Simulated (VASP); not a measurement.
# Bi2Te3 in VASP: electric field gradients with PBEsol

Aim: the electric field gradients of Bi2Te3 with PBEsol.

All numbers are computed with VASP 6.6.1; they aren't measurements. Logs are shortened: lines on timing, memory, paths and dates and some standing lists are left out, and cuts for length are marked.

## Step 1: The cell of the first run

The cell holds a slab with vacuum, 10 atoms: a = 4.386 Å, b = 4.386 Å, c = 32.719 Å, α = 90.00°, β = 90.00°, γ = 120.00°.

## Step 2: Electric field gradients, PBEsol

The input, INCAR:

```
PREC = Accurate
ENCUT = 520
EDIFF = 1E-8
ISMEAR = -1
SIGMA = 0.02
LREAL = False
LASPH = True
NELM = 100
ALGO = Normal
ISIF = 2
LWAVE = False
LCHARG = False
GGA = PS
LEFG = True
NBANDS = 59
```

The input, KPOINTS:

```
regular mesh
0
Gamma
  6 6 1
```

The input, POSCAR:

```
Bi2Te3
1.0
    4.3860000000      0.0000000000      0.0000000000
   -2.1930000000      3.7983874210      0.0000000000
    0.0000000000      0.0000000000     32.7187570001
Te Bi
6 4
Direct
    0.0000000000      0.0000000000      0.7601514092
    0.3333333333      0.6666666667      0.6481831053
    0.6666666667      0.3333333333      0.5362941160
    0.3333333333      0.6666666667      0.4637058840
    0.6666666667      0.3333333333      0.3518168947
    0.0000000000      0.0000000000      0.2398485908
    0.6666666667      0.3333333333      0.7087191956
    0.0000000000      0.0000000000      0.5883708743
    0.0000000000      0.0000000000      0.4116291257
    0.3333333333      0.6666666667      0.2912808044
```

Potentials or basis: VASP PAW PBE potentials, release 64 (Te, Bi_d).

Command:

```bash
> cat potpaw_PBE.64/Te/POTCAR potpaw_PBE.64/Bi_d/POTCAR > POTCAR
> mpirun -np 1 vasp_std > vasp.out
```

OUTCAR:

```text
PREC = Accurate
   ENCUT = 520
   EDIFF = 1E-8
   ISMEAR = -1
   LREAL = False
   LASPH = True
   NELM = 100
   ISIF = 2
   GGA = PS

 ion  position               nearest neighbor table
   1  0.000  0.000  0.760-   7 3.04   7 3.04   7 3.04
   2  0.333  0.667  0.648-   8 3.20   8 3.20   8 3.20   7 3.21   7 3.21   7 3.21
   3  0.667  0.333  0.536-   8 3.05   8 3.05   8 3.05   4 3.47   4 3.47   4 3.47
   4  0.333  0.667  0.464-   9 3.05   9 3.05   9 3.05   3 3.47   3 3.47   3 3.47
   5  0.667  0.333  0.352-   9 3.20   9 3.20   9 3.20  10 3.21  10 3.21  10 3.21
   6  0.000  0.000  0.240-  10 3.04  10 3.04  10 3.04
   7  0.667  0.333  0.709-   1 3.04   1 3.04   1 3.04   2 3.21   2 3.21   2 3.21
   8  0.000  0.000  0.588-   3 3.05   3 3.05   3 3.05   2 3.20   2 3.20   2 3.20
   9  0.000  0.000  0.412-   4 3.05   4 3.05   4 3.05   5 3.20   5 3.20   5 3.20
  10  0.333  0.667  0.291-   6 3.04   6 3.04   6 3.04   5 3.21   5 3.21   5 3.21

  LATTYP: Found a hexagonal cell.
 ALAT       =     4.3860000000
 C/A-ratio  =     7.4598169175

  Lattice vectors:

 A1 = (   4.3860000000,   0.0000000000,   0.0000000000)
 A2 = (  -2.1930000000,   3.7983874210,   0.0000000000)
 A3 = (   0.0000000000,   0.0000000000,  32.7187570001)

Analysis of symmetry for initial positions (statically):
=====================================================================
 Subroutine PRICEL returns:
 Original cell was already a primitive cell.

 Routine SETGRP: Setting up the symmetry group for a
 hexagonal supercell.

 Subroutine GETGRP returns: Found 12 space group operations
 (whereof 12 operations were pure point group operations)
 out of a pool of 24 trial point group operations.

The static configuration has the point symmetry D_3d.

Analysis of symmetry for dynamics (positions and initial velocities):
=====================================================================
 Subroutine PRICEL returns:
 Original cell was already a primitive cell.

 Routine SETGRP: Setting up the symmetry group for a
 hexagonal supercell.

 Subroutine GETGRP returns: Found 12 space group operations
 (whereof 12 operations were pure point group operations)
 out of a pool of 24 trial point group operations.

The dynamic configuration has the point symmetry D_3d.

 Subroutine INISYM returns: Found 12 space group operations
 (whereof 12 operations are pure point group operations),
 and found     1 'primitive' translations
[... 589 lines left out ...]
  in kB        3.1617761      3.1617761      9.6956162     -0.0000000      0.0000000      0.0000000
  external PRESSURE =       5.3397228 kB  Pullay stress =       0.0000000 kB

 VOLUME and BASIS-vectors are now :
 -----------------------------------------------------------------------------
  energy-cutoff  :      520.00
  volume of cell :      545.09
      direct lattice vectors                 reciprocal lattice vectors
     4.386000000  0.000000000  0.000000000     0.227998176  0.131634808  0.000000000
    -2.193000000  3.798387421  0.000000000     0.000000000  0.263269617  0.000000000
     0.000000000  0.000000000 32.718757000     0.000000000  0.000000000  0.030563508

 POSITION                                       TOTAL-FORCE (eV/Angst)
 -----------------------------------------------------------------------------------
      0.00000      0.00000     24.87121         0.000000     -0.000000      0.113226
     -0.00000      2.53226     21.20775        -0.000000      0.000000      0.034473
      2.19300      1.26613     17.54688        -0.000000      0.000000     -0.017138
     -0.00000      2.53226     15.17188         0.000000      0.000000      0.017138
      2.19300      1.26613     11.51101         0.000000      0.000000     -0.034473
      0.00000      0.00000      7.84755         0.000000      0.000000     -0.113226
      2.19300      1.26613     23.18841         0.000000     -0.000000      0.071560
      0.00000      0.00000     19.25076        -0.000000     -0.000000      0.030119
      0.00000      0.00000     13.46799        -0.000000      0.000000     -0.030119
     -0.00000      2.53226      9.53035        -0.000000      0.000000     -0.071560
 -----------------------------------------------------------------------------------
    total drift:                                0.000000     -0.000000      0.000000

  FREE ENERGIE OF THE ION-ELECTRON SYSTEM (eV)
  ---------------------------------------------------
  free  energy   TOTEN  =       -40.3526661632 eV

  energy  without entropy=      -40.3526659227  energy(sigma->0) =      -40.35266604

 Electric field gradients (V/A^2)
---------------------------------------------------------------------
 ion       V_xx      V_yy      V_zz      V_xy      V_xz      V_yz
---------------------------------------------------------------------
   1      42.029    42.028   -84.057    -0.000     0.000    -0.000
   2     -34.234   -34.234    68.469    -0.000     0.000    -0.000
   3      -7.733    -7.734    15.467    -0.000     0.000    -0.000
   4      -7.733    -7.734    15.467    -0.000     0.000    -0.000
   5     -34.234   -34.234    68.469    -0.000     0.000    -0.000
   6      42.029    42.028   -84.057    -0.000     0.000    -0.000
   7       3.472     3.473    -6.945     0.001    -0.000     0.000
   8     -10.433   -10.432    20.866     0.001    -0.000     0.000
   9     -10.433   -10.432    20.866     0.001    -0.000     0.000
  10       3.472     3.473    -6.945     0.001    -0.000     0.000
---------------------------------------------------------------------

 Electric field gradients after diagonalization (V/A^2)
 (convention: |V_zz| > |V_xx| > |V_yy|)
----------------------------------------------------------------------
 ion       V_xx      V_yy      V_zz     asymmetry (V_yy - V_xx)/ V_zz
----------------------------------------------------------------------
   1      42.029    42.028   -84.057       0.000
   2     -34.235   -34.234    68.469       0.000
   3      -7.734    -7.733    15.467       0.000
   4      -7.734    -7.733    15.467       0.000
   5     -34.235   -34.234    68.469       0.000
   6      42.029    42.028   -84.057       0.000
   7       3.473     3.471    -6.945       0.000
   8     -10.434   -10.432    20.866       0.000
   9     -10.434   -10.432    20.866       0.000
  10       3.473     3.471    -6.945       0.000
----------------------------------------------------------------------

           NMR quadrupolar parameters

 Cq : quadrupolar parameter    Cq=e*Q*V_zz/h
 eta: asymmetry parameters     (V_yy - V_xx)/ V_zz
 Q  : nuclear electric quadrupole moment in mb (millibarn)
----------------------------------------------------------------------
 ion       Cq(MHz)       eta       Q (mb)
----------------------------------------------------------------------
   1      -0.203       0.000       1.000
   2       0.166       0.000       1.000
   3       0.037       0.000       1.000
   4       0.037       0.000       1.000
   5       0.166       0.000       1.000
   6      -0.203       0.000       1.000
   7      -0.017       0.000       1.000
   8       0.050       0.000       1.000
   9       0.050       0.000       1.000
  10      -0.017       0.000       1.000
----------------------------------------------------------------------
```

OSZICAR:

```text
N       E                     dE             d eps       ncg     rms          rms(c)
DAV:   1     0.876311395436E+03    0.87631E+03   -0.42138E+04   962   0.142E+03
DAV:   2     0.513992514991E+02   -0.82491E+03   -0.80218E+03   966   0.344E+02
DAV:   3    -0.364478935081E+02   -0.87847E+02   -0.86016E+02  1020   0.139E+02
DAV:   4    -0.406916287536E+02   -0.42437E+01   -0.42172E+01  1001   0.301E+01
[... 30 lines left out ...]
DAV:  35    -0.403526658943E+02   -0.26293E-06   -0.30096E-09   590   0.228E-04    0.437E-04
DAV:  36    -0.403526660705E+02   -0.17619E-06   -0.16363E-09   555   0.190E-04    0.225E-04
DAV:  37    -0.403526661382E+02   -0.67686E-07   -0.22165E-10   542   0.135E-04    0.143E-04
DAV:  38    -0.403526661563E+02   -0.18119E-07    0.35152E-10   488   0.113E-04    0.476E-05
DAV:  39    -0.403526661632E+02   -0.69431E-08    0.45420E-10   472   0.612E-05
   1 F= -.40352666E+02 E0= -.40352666E+02  d E =-.240492E-06
```

stdout:

```text
POSCAR found type information on POSCAR TeBi
 POSCAR found :  2 types and      10 ions
 scaLAPACK will be used
 -----------------------------------------------------------------------------
|                                                                             |
|                                                                             |
|     You enforced a specific xc type in the INCAR file but a different       |
|     I HOPE YOU KNOW WHAT YOU ARE DOING!                                     |
|                                                                             |
 -----------------------------------------------------------------------------

 LDA part: xc-table for (Slater+PW92), standard interpolation
 POSCAR, INCAR and KPOINTS ok, starting setup
 FFT: planning ... GRIDC
 FFT: planning ... GRID_SOFT
 FFT: planning ... GRID
 WAVECAR not read
 entering main loop
ion   1

ion   2

ion   3

ion   4

ion   5

ion   6

ion   7

ion   8

ion   9

ion  10
```

Run time: 14 min. Hardware: 1 thread of AMD EPYC 9R45 (Zen 5), shared host; peak memory 0.67 GiB.

Results:

| Item | Value |
| --- | --- |
| Free energy | -40.3527 eV |
| Largest force | 0.113 eV/Å |
| Band gap on the k mesh | 0.47 eV, direct |

Forces on the atoms (eV/Å):
```
Te   0.000  0.000  0.113
Te   0.000  0.000  0.034
Te   0.000  0.000 -0.017
Te   0.000  0.000  0.017
Te   0.000  0.000 -0.034
Te   0.000  0.000 -0.113
Bi   0.000  0.000  0.072
Bi   0.000  0.000  0.030
Bi   0.000  0.000 -0.030
Bi   0.000  0.000 -0.072
```

Electric field gradients, principal values (V/Å²):
```csv
atom,least,middle,greatest (by size)
1 Te,42.028,42.029,-84.057
2 Te,-34.234,-34.235,68.469
3 Te,-7.733,-7.734,15.467
4 Te,-7.733,-7.734,15.467
5 Te,-34.234,-34.235,68.469
6 Te,42.028,42.029,-84.057
7 Bi,3.471,3.473,-6.945
8 Bi,-10.432,-10.434,20.866
9 Bi,-10.432,-10.434,20.866
10 Bi,3.471,3.473,-6.945
```

Caveat: without QUAD_EFG the Cq values of the log hold for a quadrupole moment of 1 mb, not for the nuclei; the PAW data sets were made with another functional, which shifts forces and pressure a little; spin-orbit coupling is left out, which moves the levels of the heavy elements.
